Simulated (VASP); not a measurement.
# NaNiO2 (R-3m) in VASP: single point with PBEsol

Aim: the single point of NaNiO2 with PBEsol.

Everything below comes from runs of VASP 6.6.1. Logs are shortened: lines on timing, memory, paths and dates and some standing lists are left out, and cuts for length are marked.

## 1. The cell of the first run

Symmetry: R-3m, No. 166, trigonal system. Conventional cell: a = 3.003 Å, b = 3.003 Å, c = 15.823 Å, α = 90.00°, β = 90.00°, γ = 120.00°. Ni (site symmetry -3m) has 6 O at 2.01 Å within 2.7 Å. Na (site symmetry -3m) has 6 O at 2.37 Å and 6 Na at 3.00 Å and 6 Ni at 3.16 Å within 3.2 Å. O (site symmetry 3m) has 3 Ni at 2.01 Å and 3 Na at 2.37 Å and 3 O at 2.67 Å within 2.7 Å.

## 2. Single point, PBEsol, collinear spin, ferromagnetic start (10.30 Å³/atom)

Contents of INCAR:

```
SYSTEM = NaNiO2
ALGO = Normal ; EDIFF = 1E-6
ENCUT = 520 ; GGA = PS
ISIF = 2 ; ISMEAR = -1
ISPIN = 2 ; LASPH = .TRUE.
LCHARG = .FALSE. ; LMAXMIX = 4
LORBIT = 11 ; LREAL = .FALSE.
LWAVE = .FALSE. ; MAGMOM = 1 0 0 0
NBANDS = 26 ; NELM = 150
PREC = Accurate ; SIGMA = 0.05
```

Contents of KPOINTS:

```
k-points
0
G
  10 10 10
  0 0 0
```

Contents of POSCAR:

```
NaNiO2
1.0
    1.5014736014      0.8668761879      5.2743025446
   -1.5014736014      0.8668761879      5.2743025446
    0.0000000000     -1.7337523758      5.2743025446
Ni Na O
1 1 2
Direct
    0.0000000000      0.0000000000      0.0000000000
    0.5000000000      0.5000000000      0.5000000000
    0.7310343300      0.7310343300      0.7310343300
    0.2689656700      0.2689656700      0.2689656700
```

Potentials or basis: VASP PAW PBE potentials, release 64 (Ni, Na_pv, O).

Launch:

```bash
$ cat potpaw_PBE.64/Ni/POTCAR potpaw_PBE.64/Na_pv/POTCAR potpaw_PBE.64/O/POTCAR > POTCAR
$ mpirun -np 1 vasp_std > vasp.out
```

OUTCAR:

```text
SYSTEM = NaNiO2
   EDIFF = 1E-6
   ENCUT = 520
   GGA = PS
   ISIF = 2
   ISMEAR = -1
   ISPIN = 2
   LASPH = .TRUE.
   LORBIT = 11
   LREAL = .FALSE.
   NELM = 150
   PREC = Accurate

 ion  position               nearest neighbor table
   1  0.000  0.000  0.000-   3 2.01   4 2.01   3 2.01   3 2.01   4 2.01   4 2.01
   2  0.500  0.500  0.500-   4 2.37   3 2.37   4 2.37   4 2.37   3 2.37   3 2.37
   3  0.731  0.731  0.731-   1 2.01   1 2.01   1 2.01   2 2.37   2 2.37   2 2.37
   4  0.269  0.269  0.269-   1 2.01   1 2.01   1 2.01   2 2.37   2 2.37   2 2.37

  LATTYP: Found a trigonal (rhomboedric) cell.
 ALAT       =     5.5519514257
 COS(alpha) =     0.8537236611

  Lattice vectors:

 A1 = (   1.5014736014,   0.8668761879,   5.2743025446)
 A2 = (  -1.5014736014,   0.8668761879,   5.2743025446)
 A3 = (   0.0000000000,  -1.7337523758,   5.2743025446)

Analysis of symmetry for initial positions (statically):
=====================================================================
 Subroutine PRICEL returns:
 Original cell was already a primitive cell.

 Routine SETGRP: Setting up the symmetry group for a
 trigonal (rhombohedral) supercell.

 Subroutine GETGRP returns: Found 12 space group operations
 (whereof 12 operations were pure point group operations)
 out of a pool of 12 trial point group operations.

The static configuration has the point symmetry D_3d.

Analysis of symmetry for dynamics (positions and initial velocities):
=====================================================================
 Subroutine PRICEL returns:
 Original cell was already a primitive cell.

 Routine SETGRP: Setting up the symmetry group for a
 trigonal (rhombohedral) supercell.

 Subroutine GETGRP returns: Found 12 space group operations
 (whereof 12 operations were pure point group operations)
 out of a pool of 12 trial point group operations.

The dynamic configuration has the point symmetry D_3d.

Analysis of structural, dynamic, and magnetic symmetry:
=====================================================================
 Subroutine PRICEL returns:
 Original cell was already a primitive cell.

 Routine SETGRP: Setting up the symmetry group for a
 trigonal (rhombohedral) supercell.

 Subroutine GETGRP returns: Found 12 space group operations
 (whereof 12 operations were pure point group operations)
 out of a pool of 12 trial point group operations.

The overall configuration has the point symmetry D_3d.

 Subroutine INISYM returns: Found 12 space group operations
 (whereof 12 operations are pure point group operations),
 and found     1 'primitive' translations

----------------------------------------------------------------------------------------

                                     Primitive cell

  volume of cell :      41.1899

  direct lattice vectors                    reciprocal lattice vectors
     1.501473601  0.866876188  5.274302545     0.333006188  0.192261212  0.063199509
    -1.501473601  0.866876188  5.274302545    -0.333006188  0.192261212  0.063199509
     0.000000000 -1.733752376  5.274302545     0.000000000 -0.384522424  0.063199509

  length of vectors
     5.551951426  5.551951426  5.551951426     0.389681502  0.389681502  0.389681502

  position of ions in fractional coordinates (direct lattice)
     0.000000000  0.000000000  0.000000000
     0.500000000  0.500000000  0.500000000
     0.731034330  0.731034330  0.731034330
     0.268965670  0.268965670  0.268965670

  ion indices of the primitive-cell ions
   primitive index   ion index
                 1           1
                 2           2
                 3           3
                 4           4

----------------------------------------------------------------------------------------

 KPOINTS: k-points

Automatic generation of k-mesh.
 Grid dimensions read from file:
 generate k-points for:   10   10   10

 Generating k-lattice:

  Cartesian coordinates                     Fractional coordinates (reciprocal lattice)
     0.033300619  0.019226121  0.006319951     0.100000000  0.000000000 -0.000000000
    -0.033300619  0.019226121  0.006319951     0.000000000  0.100000000 -0.000000000
     0.000000000 -0.038452242  0.006319951    -0.000000000 -0.000000000  0.100000000

  Length of vectors
     0.038968150  0.038968150  0.038968150

  Shift w.r.t. Gamma in fractional coordinates (k-lattice)
     0.000000000  0.000000000  0.000000000

 Subroutine IBZKPT returns following result:
 ===========================================

 Found    116 irreducible k-points:

 Following reciprocal coordinates:
            Coordinates               Weight
  0.000000  0.000000  0.000000      1.000000
  0.100000  0.000000 -0.000000      6.000000
  0.200000  0.000000 -0.000000      6.000000
  0.300000  0.000000 -0.000000      6.000000
  0.400000  0.000000 -0.000000      6.000000
  0.500000  0.000000  0.000000      3.000000
[... 16 lines left out ...]
  0.300000  0.300000 -0.000000      6.000000
  0.400000  0.300000 -0.000000     12.000000
 [... further k-points ...]
   k-points           NKPTS =    116   k-points in BZ     NKDIM =    116   number of bands    NBANDS=     26
   number of dos      NEDOS =    301   number of ions     NIONS =      4
   total plane-waves  NPLWV =  74088
   dimension x,y,z NGX =    42 NGY =   42 NGZ =   42
   dimension x,y,z NGXF=    84 NGYF=   84 NGZF=   84
   ions per type =               1   1   2
   NGX,Y,Z   is equivalent  to a cutoff of  12.58, 12.58, 12.58 a.u.
   NGXF,Y,Z  is equivalent  to a cutoff of  25.15, 25.15, 25.15 a.u.
 SYSTEM =  NaNiO2
   PREC   = accura    normal or accurate (medium, high low for compatibility)
   ISTART =      0    job   : 0-new  1-cont  2-samecut
   ICHARG =      2    charge: 1-file 2-atom 10-const
   ISPIN  =      2    spin polarized calculation?
   LNONCOLLINEAR =      F non collinear calculations
   LSORBIT =      F    spin-orbit coupling
   LASPH  =      T    aspherical Exc in radial PAW
   ENCUT  =  520.0 eV  38.22 Ry    6.18 a.u.  10.32 10.32 10.32*2*pi/ulx,y,z
   NELM   =    150;   NELMIN=  2; NELMDL= -5     # of ELM steps
   EDIFF  = 0.1E-05   stopping-criterion for ELM
   LREAL  =      F    real-space projection
   EDIFFG = 0.1E-04   stopping-criterion for IOM
   NSW    =      0    number of steps for IOM
   IBRION =     -1    ionic relax: 0-MD 1-quasi-New 2-CG
   NFREE  =      0    steps in history (QN), initial steepest desc. (CG)
   ISIF   =      2    stress and relaxation
   ISYM   =      2    0-nonsym 1-usesym 2-fastsym
   POTIM  = 0.5000    time-step for ionic-motion
   TEBEG  =    0.0;   TEEND  =   0.0 temperature during run
   PSTRESS=    0.0 pullay stress
   NELECT =      29.0000    total number of electrons
   NUPDOWN=      -1.0000    fix difference up-down
   EMIN   =  10.00;   EMAX   =-10.00  energy-range for DOS
   EFERMI =   0.00;   METHOD = LEGACY
   ISMEAR =    -1;   SIGMA  =   0.05  broadening in eV -4-tet -1-fermi 0-gaus
   EFERMI_NEDOS =   21; number of points for ismear=-14 and -15
   IALGO  =     38    algorithm
   IMIX   =      4    mixing-type and parameters
     AMIX     =   0.40;   BMIX     =  1.00
     AMIX_MAG =   1.60;   BMIX_MAG =  1.00
  volume/ion in A,a.u.               =      10.30        69.49
  Fermi-wavevector in a.u.,A,eV,Ry     =   1.456388  2.752175 28.858862  2.121067
  Thomas-Fermi vector in A             =   2.573312
   LORBIT       =     11    0 simple, 1 ext, 2 COOP (PROOUT), +10 PAW based schemes
   GGA     = PS    functional components
   LHFCALC =     F    Hartree Fock is set to
   AEXX    =    0.0000 exact exchange contribution
   IVDW    =     0    specifies the selected vdW correction
   LEPSILON=     F    determine dielectric tensor
   LRPA    =     F    only Hartree local field effects (RPA)
 spin polarized calculation
  energy-cutoff  :      520.00
  volume of cell :       41.19
 maximum number of plane-waves:      1136
 NGX is ok and might be reduce to    42
   NGX = 21   NGY = 21   NGZ = 21

 number of electron      28.9999993 magnetization       0.9999992

 Free energy of the ion-electron system (eV)
  ---------------------------------------------------
  ext. energy  EPLUGINS =         0.00000000
  ---------------------------------------------------
  free energy    TOTEN  =       -22.48072220 eV

  energy without entropy =      -22.46016588  energy(sigma->0) =      -22.47044404

 E-fermi :   4.4019     XC(G=0): -11.2914

 val. band max:        4.4018246135   @ k =  -0.2000  -0.4000   0.1000
 cond. band min:       4.4045938994   @ k =  -0.3000  -0.4000   0.1000
 fundamental gap:      0.0027692859
 Fermi energy:         4.4019177230

 spin component 1

 k-point     1 :       0.0000    0.0000    0.0000
  band No.  band energies     occupation
      1     -18.2451      1.00000
      2     -18.1100      1.00000
      3     -18.1100      1.00000
      4     -14.6983      1.00000
      5     -13.1100      1.00000
      6      -1.7264      1.00000
[... 18 lines left out ...]
     25      22.4408      0.00000
     26      25.8622      0.00000
[... 644 lines left out ...]
      4     -13.7013      1.00000
      5     -13.1887      1.00000
      6      -1.5119      1.00000
[... 18 lines left out ...]
     25      22.8085      0.00000
     26      23.1923      0.00000

 [... further k-points ...]

 spin component 2

 k-point     1 :       0.0000    0.0000    0.0000
  band No.  band energies     occupation
      1     -18.2333      1.00000
      2     -18.1024      1.00000
      3     -18.1024      1.00000
      4     -14.5266      1.00000
      5     -12.9334      1.00000
      6      -1.5077      1.00000
[... 18 lines left out ...]
     25      22.5894      0.00000
     26      25.9815      0.00000
[... 644 lines left out ...]
      4     -13.5195      1.00000
      5     -12.9943      1.00000
      6      -1.3447      1.00000
[... 18 lines left out ...]
     25      22.9202      0.00000
     26      23.3313      0.00000

 [... further k-points ...]

------------------------ aborting loop because EDIFF is reached ----------------------------------------

  FORCE on cell =-STRESS in cart. coord.  units (eV):
  Direction    XX          YY          ZZ          XY          YZ          ZX
  --------------------------------------------------------------------------------------
  -------------------------------------------------------------------------------------
  Total       -2.3516584     -2.3516584     -2.2027260      0.0000000     -0.0000000      0.0000000
  in kB      -91.4731770    -91.4731770    -85.6801078      0.0000000     -0.0000000      0.0000000
  external PRESSURE =     -89.5421540 kB  Pullay stress =       0.0000000 kB

 VOLUME and BASIS-vectors are now :
 -----------------------------------------------------------------------------
  energy-cutoff  :      520.00
  volume of cell :       41.19
      direct lattice vectors                 reciprocal lattice vectors
     1.501473601  0.866876188  5.274302545     0.333006188  0.192261212  0.063199509
    -1.501473601  0.866876188  5.274302545    -0.333006188  0.192261212  0.063199509
     0.000000000 -1.733752376  5.274302545     0.000000000 -0.384522424  0.063199509

 POSITION                                       TOTAL-FORCE (eV/Angst)
 -----------------------------------------------------------------------------------
      0.00000      0.00000      0.00000        -0.000000     -0.000000      0.000000
      0.00000      0.00000      7.91145         0.000000     -0.000000      0.000000
      0.00000      0.00000     11.56709        -0.000000      0.000000     -0.654381
      0.00000      0.00000      4.25582        -0.000000      0.000000      0.654381
 -----------------------------------------------------------------------------------
    total drift:                               -0.000000     -0.000000      0.000000

  FREE ENERGIE OF THE ION-ELECTRON SYSTEM (eV)
  ---------------------------------------------------
  free  energy   TOTEN  =       -22.4807222050 eV

  energy  without entropy=      -22.4601658767  energy(sigma->0) =      -22.47044404

 total charge

# of ion       s       p       d       tot
------------------------------------------
    1        0.401   0.540   8.165   9.106
    2        0.066   6.004   0.000   6.070
    3        1.562   3.357   0.000   4.919
    4        1.562   3.357   0.000   4.919
--------------------------------------------------
tot          3.592  13.258   8.165  25.014

 magnetization (x)

# of ion       s       p       d       tot
------------------------------------------
    1       -0.002  -0.001   0.743   0.740
    2        0.005   0.004   0.000   0.009
    3        0.012   0.084   0.000   0.095
    4        0.012   0.084   0.000   0.095
--------------------------------------------------
tot          0.026   0.171   0.743   0.939
```

Run time: 16 min. Hardware: 1 thread of Intel Xeon 8259CL, shared host; peak memory 0.44 GiB.

Results:

```yaml
Free_energy: -22.4807 eV
Pressure: -9.0 GPa
Largest_force: 0.654 eV/Å
Band_gap_on_the_k_mesh: zero (filled and empty bands overlap)
Net_moment: 1.00 μB per cell
Site_moments: Ni +0.74; Na +0.01; O +0.10 μB
Valence_electrons_inside_the_program's_atomic_spheres: Ni 9.11; Na 6.07; O 4.92
```

Forces in eV/Å, atoms in the order of the input:
```
Ni   0.000  0.000  0.000
Na   0.000  0.000  0.000
O    0.000  0.000 -0.654
O    0.000  0.000  0.654
```

Stress tensor (GPa, compression positive):
```
-9.15  0.00  0.00
 0.00 -9.15  0.00
 0.00  0.00 -8.57
```

Caveat: the cell stands under tension; the PAW data sets were made with another functional, which shifts forces and pressure a little; a cell with one magnetic atom can't hold antiferromagnetic order, which such compounds often take; semilocal functionals often make such compounds metallic where correlation or magnetic order opens a gap, which also shifts bond lengths.
